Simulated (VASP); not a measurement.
# BaSr3 (Fm-3m) in VASP: single point with PBEsol

Aim: the single point of BaSr3 with PBEsol.

All numbers are computed with VASP 6.6.1; they aren't measurements. Logs are shortened: lines on timing, memory, paths and dates and some standing lists are left out, and cuts for length are marked.

### Step 1. The cell of the first run

The structure is cubic, space group Fm-3m (No. 225). The conventional cell has a = 9.750 Å, b = 9.750 Å, c = 9.750 Å, α = 90.00°, β = 90.00°, γ = 90.00°. Within 5.5 Å of Ba (site symmetry m-3m) lie 14 Sr at 4.22 to 4.88 Å. Sr (site symmetry -43m) has 4 Ba at 4.22 Å and 10 Sr at 4.22 to 4.88 Å within 5.5 Å. Sr (site symmetry m-3m) has 8 Sr at 4.22 Å and 6 Ba at 4.88 Å within 5.5 Å.

### Step 2. Single point, PBEsol

File INCAR:

```
PREC = Accurate
ENCUT = 520
EDIFF = 1E-6
ISMEAR = -1
SIGMA = 0.1
LREAL = F
LASPH = T
NELM = 100
ALGO = Normal
ISIF = 2
LWAVE = F
LCHARG = T
GGA = PS
LELF = T
LVHAR = T
NBANDS = 28
```

File KPOINTS:

```
Automatic mesh
0
Gamma
  5 5 5
```

File POSCAR:

```
BaSr3
1.0
    6.8943320000      0.0000000000      0.0000000000
    3.4471660000      5.9706666541      0.0000000000
    3.4471660000      1.9902222180      5.6291985058
Ba Sr
1 3
Direct
    0.0000000000      0.0000000000      0.0000000000
    0.2500000000      0.2500000000      0.2500000000
    0.7500000000      0.7500000000      0.7500000000
    0.5000000000      0.5000000000      0.5000000000
```

Potentials or basis: VASP PAW PBE potentials, release 64 (Ba_sv, Sr_sv).

Launch:

```
> cat potpaw_PBE.64/Ba_sv/POTCAR potpaw_PBE.64/Sr_sv/POTCAR > POTCAR
> mpirun -np 1 vasp_std > vasp.out
```

OUTCAR:

```text
PREC = Accurate
   ENCUT = 520
   EDIFF = 1E-6
   ISMEAR = -1
   LREAL = F
   LASPH = T
   NELM = 100
   ISIF = 2
   GGA = PS

 ion  position               nearest neighbor table
   1  0.000  0.000  0.000-   2 4.22   3 4.22   3 4.22   2 4.22   2 4.22   3 4.22   3 4.22   2 4.22
                             4 4.88   4 4.88   4 4.88   4 4.88   4 4.88   4 4.88
   2  0.250  0.250  0.250-   1 4.22   4 4.22   1 4.22   4 4.22   4 4.22   1 4.22   1 4.22   4 4.22
                             3 4.88   3 4.88   3 4.88   3 4.88   3 4.88   3 4.88
   3  0.750  0.750  0.750-   1 4.22   4 4.22   4 4.22   1 4.22   1 4.22   4 4.22   4 4.22   1 4.22
                             2 4.88   2 4.88   2 4.88   2 4.88   2 4.88   2 4.88
   4  0.500  0.500  0.500-   2 4.22   3 4.22   2 4.22   3 4.22   3 4.22   2 4.22   2 4.22   3 4.22
                             1 4.88   1 4.88   1 4.88   1 4.88   1 4.88   1 4.88

  LATTYP: Found a face centered cubic cell.
 ALAT       =     9.7500578179

  Lattice vectors:

 A1 = (   6.8943320000,   0.0000000000,   0.0000000000)
 A2 = (   3.4471660000,   5.9706666541,   0.0000000000)
 A3 = (   3.4471660000,   1.9902222180,   5.6291985058)

Analysis of symmetry for initial positions (statically):
=====================================================================
 Subroutine PRICEL returns:
 Original cell was already a primitive cell.

 Routine SETGRP: Setting up the symmetry group for a
 face centered cubic supercell.

 Subroutine GETGRP returns: Found 48 space group operations
 (whereof 48 operations were pure point group operations)
 out of a pool of 48 trial point group operations.

The static configuration has the point symmetry O_h .

Analysis of symmetry for dynamics (positions and initial velocities):
=====================================================================
 Subroutine PRICEL returns:
 Original cell was already a primitive cell.

 Routine SETGRP: Setting up the symmetry group for a
 face centered cubic supercell.

 Subroutine GETGRP returns: Found 48 space group operations
 (whereof 48 operations were pure point group operations)
 out of a pool of 48 trial point group operations.

The dynamic configuration has the point symmetry O_h .

 Subroutine INISYM returns: Found 48 space group operations
 (whereof 48 operations are pure point group operations),
 and found     1 'primitive' translations

----------------------------------------------------------------------------------------

                                     Primitive cell

  volume of cell :     231.7190

  direct lattice vectors                    reciprocal lattice vectors
     6.894332000  0.000000000  0.000000000     0.145046685 -0.083742742 -0.059215061
     3.447166000  5.970666654  0.000000000     0.000000000  0.167485485 -0.059215061
     3.447166000  1.990222218  5.629198506     0.000000000  0.000000000  0.177645183

  length of vectors
     6.894332000  6.894332000  6.894332000     0.177645183  0.177645183  0.177645183

  position of ions in fractional coordinates (direct lattice)
     0.000000000  0.000000000  0.000000000
     0.250000000  0.250000000  0.250000000
     0.750000000  0.750000000  0.750000000
     0.500000000  0.500000000  0.500000000

  ion indices of the primitive-cell ions
   primitive index   ion index
                 1           1
                 2           2
                 3           3
                 4           4

----------------------------------------------------------------------------------------

 KPOINTS: Automatic mesh

Automatic generation of k-mesh.
 Grid dimensions read from file:
 generate k-points for:    5    5    5

 Generating k-lattice:

  Cartesian coordinates                     Fractional coordinates (reciprocal lattice)
     0.029009337 -0.016748548 -0.011843012     0.200000000  0.000000000  0.000000000
     0.000000000  0.033497097 -0.011843012     0.000000000  0.200000000 -0.000000000
     0.000000000  0.000000000  0.035529037     0.000000000  0.000000000  0.200000000

  Length of vectors
     0.035529037  0.035529037  0.035529037

  Shift w.r.t. Gamma in fractional coordinates (k-lattice)
     0.000000000  0.000000000  0.000000000

 Subroutine IBZKPT returns following result:
 ===========================================

 Found     10 irreducible k-points:

 Following reciprocal coordinates:
            Coordinates               Weight
  0.000000  0.000000  0.000000      1.000000
  0.200000 -0.000000  0.000000      8.000000
  0.400000 -0.000000  0.000000      8.000000
  0.200000  0.200000  0.000000      6.000000
  0.400000  0.200000  0.000000     24.000000
 -0.400000  0.200000 -0.000000     24.000000
 -0.200000  0.200000  0.000000     12.000000
  0.400000  0.400000  0.000000      6.000000
 -0.400000  0.400000 -0.000000     12.000000
 -0.400000  0.400000  0.200000     24.000000
   k-points           NKPTS =     10   k-points in BZ     NKDIM =     10   number of bands    NBANDS=     28
   number of dos      NEDOS =    301   number of ions     NIONS =      4
   total plane-waves  NPLWV = 157464
   dimension x,y,z NGX =    54 NGY =   54 NGZ =   54
   dimension x,y,z NGXF=   108 NGYF=  108 NGZF=  108
   ions per type =               1   3
   NGX,Y,Z   is equivalent  to a cutoff of  13.02, 13.02, 13.02 a.u.
   NGXF,Y,Z  is equivalent  to a cutoff of  26.04, 26.04, 26.04 a.u.
 SYSTEM =  unknown system
   PREC   = accura    normal or accurate (medium, high low for compatibility)
   ISTART =      0    job   : 0-new  1-cont  2-samecut
   ICHARG =      2    charge: 1-file 2-atom 10-const
   ISPIN  =      1    spin polarized calculation?
   LNONCOLLINEAR =      F non collinear calculations
   LSORBIT =      F    spin-orbit coupling
   LASPH  =      T    aspherical Exc in radial PAW
   ENCUT  =  520.0 eV  38.22 Ry    6.18 a.u.  12.82 12.82 12.82*2*pi/ulx,y,z
   NELM   =    100;   NELMIN=  2; NELMDL= -5     # of ELM steps
   EDIFF  = 0.1E-05   stopping-criterion for ELM
   LREAL  =      F    real-space projection
   EDIFFG = 0.1E-04   stopping-criterion for IOM
   NSW    =      0    number of steps for IOM
   IBRION =     -1    ionic relax: 0-MD 1-quasi-New 2-CG
   NFREE  =      0    steps in history (QN), initial steepest desc. (CG)
   ISIF   =      2    stress and relaxation
   ISYM   =      2    0-nonsym 1-usesym 2-fastsym
   POTIM  = 0.5000    time-step for ionic-motion
   TEBEG  =    0.0;   TEEND  =   0.0 temperature during run
   PSTRESS=    0.0 pullay stress
   NELECT =      40.0000    total number of electrons
   NUPDOWN=      -1.0000    fix difference up-down
   EMIN   =  10.00;   EMAX   =-10.00  energy-range for DOS
   EFERMI =   0.00;   METHOD = LEGACY
   ISMEAR =    -1;   SIGMA  =   0.10  broadening in eV -4-tet -1-fermi 0-gaus
   EFERMI_NEDOS =   21; number of points for ismear=-14 and -15
   IALGO  =     38    algorithm
   IMIX   =      4    mixing-type and parameters
     AMIX     =   0.40;   BMIX     =  1.00
     AMIX_MAG =   1.60;   BMIX_MAG =  1.00
  volume/ion in A,a.u.               =      57.93       390.93
  Fermi-wavevector in a.u.,A,eV,Ry     =   0.911537  1.722555 11.305077  0.830900
  Thomas-Fermi vector in A             =   2.035828
   LORBIT       =      0    0 simple, 1 ext, 2 COOP (PROOUT), +10 PAW based schemes
   GGA     = PS    functional components
   LHFCALC =     F    Hartree Fock is set to
   AEXX    =    0.0000 exact exchange contribution
   IVDW    =     0    specifies the selected vdW correction
   LEPSILON=     F    determine dielectric tensor
   LRPA    =     F    only Hartree local field effects (RPA)
 non-spin polarized calculation
  energy-cutoff  :      520.00
  volume of cell :      231.72
 maximum number of plane-waves:      6262
 NGX is ok and might be reduce to    54
   NGX = 25   NGY = 25   NGZ = 25

 number of electron      39.9999999 magnetization

 Free energy of the ion-electron system (eV)
  ---------------------------------------------------
  ext. energy  EPLUGINS =         0.00000000
  ---------------------------------------------------
  free energy    TOTEN  =        -7.69123732 eV

  energy without entropy =       -7.50250340  energy(sigma->0) =       -7.59687036

 E-fermi :   1.4403     XC(G=0):  -7.4005

 val. band max:        1.4203865219   @ k =   0.4000  -0.0000   0.0000
 cond. band min:       1.4436799548   @ k =   0.2000   0.2000   0.0000
 fundamental gap:      0.0232934329
 Fermi energy:         1.4403393377

 k-point     1 :       0.0000    0.0000    0.0000
  band No.  band energies     occupation
      1     -35.1260      2.00000
      2     -35.1211      2.00000
      3     -35.1034      2.00000
      4     -27.3662      2.00000
      5     -17.1454      2.00000
      6     -17.1454      2.00000
[... 20 lines left out ...]
     27       3.6688      0.00000
     28       3.6689      0.00000

 k-point     2 :       0.2000   -0.0000    0.0000
  band No.  band energies     occupation
      1     -35.1252      2.00000
      2     -35.1213      2.00000
      3     -35.1041      2.00000
      4     -27.3662      2.00000
      5     -17.1524      2.00000
      6     -17.1516      2.00000
[... 20 lines left out ...]
     27       3.4514      0.00000
     28       3.8107      0.00000

 k-point     3 :       0.4000   -0.0000    0.0000
  band No.  band energies     occupation
      1     -35.1234      2.00000
      2     -35.1218      2.00000
      3     -35.1053      2.00000
      4     -27.3662      2.00000
      5     -17.1585      2.00000
      6     -17.1585      2.00000
[... 20 lines left out ...]
     27       2.9047      0.00000
     28       2.9047      0.00000

 k-point     4 :       0.2000    0.2000    0.0000
  band No.  band energies     occupation
      1     -35.1249      2.00000
      2     -35.1213      2.00000
      3     -35.1043      2.00000
      4     -27.3662      2.00000
      5     -17.1597      2.00000
      6     -17.1597      2.00000
[... 20 lines left out ...]
     27       3.5352      0.00000
     28       3.8446      0.00000

 k-point     5 :       0.4000    0.2000    0.0000
  band No.  band energies     occupation
      1     -35.1235      2.00000
      2     -35.1217      2.00000
      3     -35.1054      2.00000
      4     -27.3662      2.00000
      5     -17.1663      2.00000
      6     -17.1638      2.00000
[... 20 lines left out ...]
     27       3.1367      0.00000
     28       3.2620      0.00000

 k-point     6 :      -0.4000    0.2000   -0.0000
  band No.  band energies     occupation
      1     -35.1226      2.00000
      2     -35.1221      2.00000
      3     -35.1058      2.00000
      4     -27.3663      2.00000
      5     -17.1646      2.00000
      6     -17.1612      2.00000
[... 20 lines left out ...]
     27       2.7250      0.00001
     28       2.7969      0.00000

 k-point     7 :      -0.2000    0.2000    0.0000
  band No.  band energies     occupation
      1     -35.1240      2.00000
      2     -35.1215      2.00000
      3     -35.1050      2.00000
      4     -27.3662      2.00000
      5     -17.1576      2.00000
      6     -17.1569      2.00000
[... 20 lines left out ...]
     27       3.1903      0.00000
     28       3.5134      0.00000

 k-point     8 :       0.4000    0.4000    0.0000
  band No.  band energies     occupation
      1     -35.1228      2.00000
      2     -35.1217      2.00000
      3     -35.1060      2.00000
      4     -27.3663      2.00000
      5     -17.1745      2.00000
      6     -17.1745      2.00000
[... 20 lines left out ...]
     27       3.3968      0.00000
     28       3.3968      0.00000

 k-point     9 :      -0.4000    0.4000   -0.0000
  band No.  band energies     occupation
      1     -35.1223      2.00000
      2     -35.1219      2.00000
      3     -35.1063      2.00000
      4     -27.3663      2.00000
      5     -17.1737      2.00000
      6     -17.1712      2.00000
[... 20 lines left out ...]
     27       3.1138      0.00000
     28       3.2205      0.00000

 k-point    10 :      -0.4000    0.4000    0.2000
  band No.  band energies     occupation
      1     -35.1225      2.00000
      2     -35.1219      2.00000
      3     -35.1061      2.00000
      4     -27.3663      2.00000
      5     -17.1735      2.00000
      6     -17.1592      2.00000
[... 20 lines left out ...]
     27       3.0071      0.00000
     28       3.1980      0.00000

------------------------ aborting loop because EDIFF is reached ----------------------------------------

  FORCE on cell =-STRESS in cart. coord.  units (eV):
  Direction    XX          YY          ZZ          XY          YZ          ZX
  --------------------------------------------------------------------------------------
  -------------------------------------------------------------------------------------
  Total       -1.2465082     -1.2465082     -1.2465082      0.0000000      0.0000000     -0.0000000
  in kB       -8.6187470     -8.6187470     -8.6187470      0.0000000      0.0000000     -0.0000000
  external PRESSURE =      -8.6187470 kB  Pullay stress =       0.0000000 kB

 VOLUME and BASIS-vectors are now :
 -----------------------------------------------------------------------------
  energy-cutoff  :      520.00
  volume of cell :      231.72
      direct lattice vectors                 reciprocal lattice vectors
     6.894332000  0.000000000  0.000000000     0.145046685 -0.083742742 -0.059215061
     3.447166000  5.970666654  0.000000000     0.000000000  0.167485485 -0.059215061
     3.447166000  1.990222218  5.629198506     0.000000000  0.000000000  0.177645183

 POSITION                                       TOTAL-FORCE (eV/Angst)
 -----------------------------------------------------------------------------------
      0.00000      0.00000      0.00000         0.000000      0.000000      0.000000
      3.44717      1.99022      1.40730        -0.000000     -0.000000     -0.000000
     10.34150      5.97067      4.22190         0.000000      0.000000      0.000000
      6.89433      3.98044      2.81460         0.000000      0.000000      0.000000
 -----------------------------------------------------------------------------------
    total drift:                                0.000000      0.000000      0.000000

  FREE ENERGIE OF THE ION-ELECTRON SYSTEM (eV)
  ---------------------------------------------------
  free  energy   TOTEN  =        -7.6912373244 eV

  energy  without entropy=       -7.5025033998  energy(sigma->0) =       -7.59687036
```

It took 2.1 min on 1 thread of AMD EPYC 7R13, shared host; peak memory 0.37 GiB.

Results:

```yaml
Free_energy: -7.6912 eV
Pressure: -0.9 GPa
Band_gap_on_the_k_mesh: zero (bands 20 and 21 overlap by 0.15 eV)
```

Levels at points of the mesh, in eV from the Fermi level:
| k point | band 16 | band 17 | band 18 | band 19 | band 20 | band 21 | band 22 | band 23 | band 24 | band 25 |
| --- | --- | --- | --- | --- | --- | --- | --- | --- | --- | --- |
| (0.00, 0.00, 0.00) | -13.98 | -3.40 | -0.22 | -0.22 | 0.16 | 0.16 | 0.16 | 0.62 | 0.62 | 0.62 |

Caveat: the PAW data sets were made with another functional, which shifts forces and pressure a little; spin-orbit coupling is left out, which moves the levels of the heavy elements.

The gap in the log of VASP goes by the Fermi energy; the results here count the filled bands.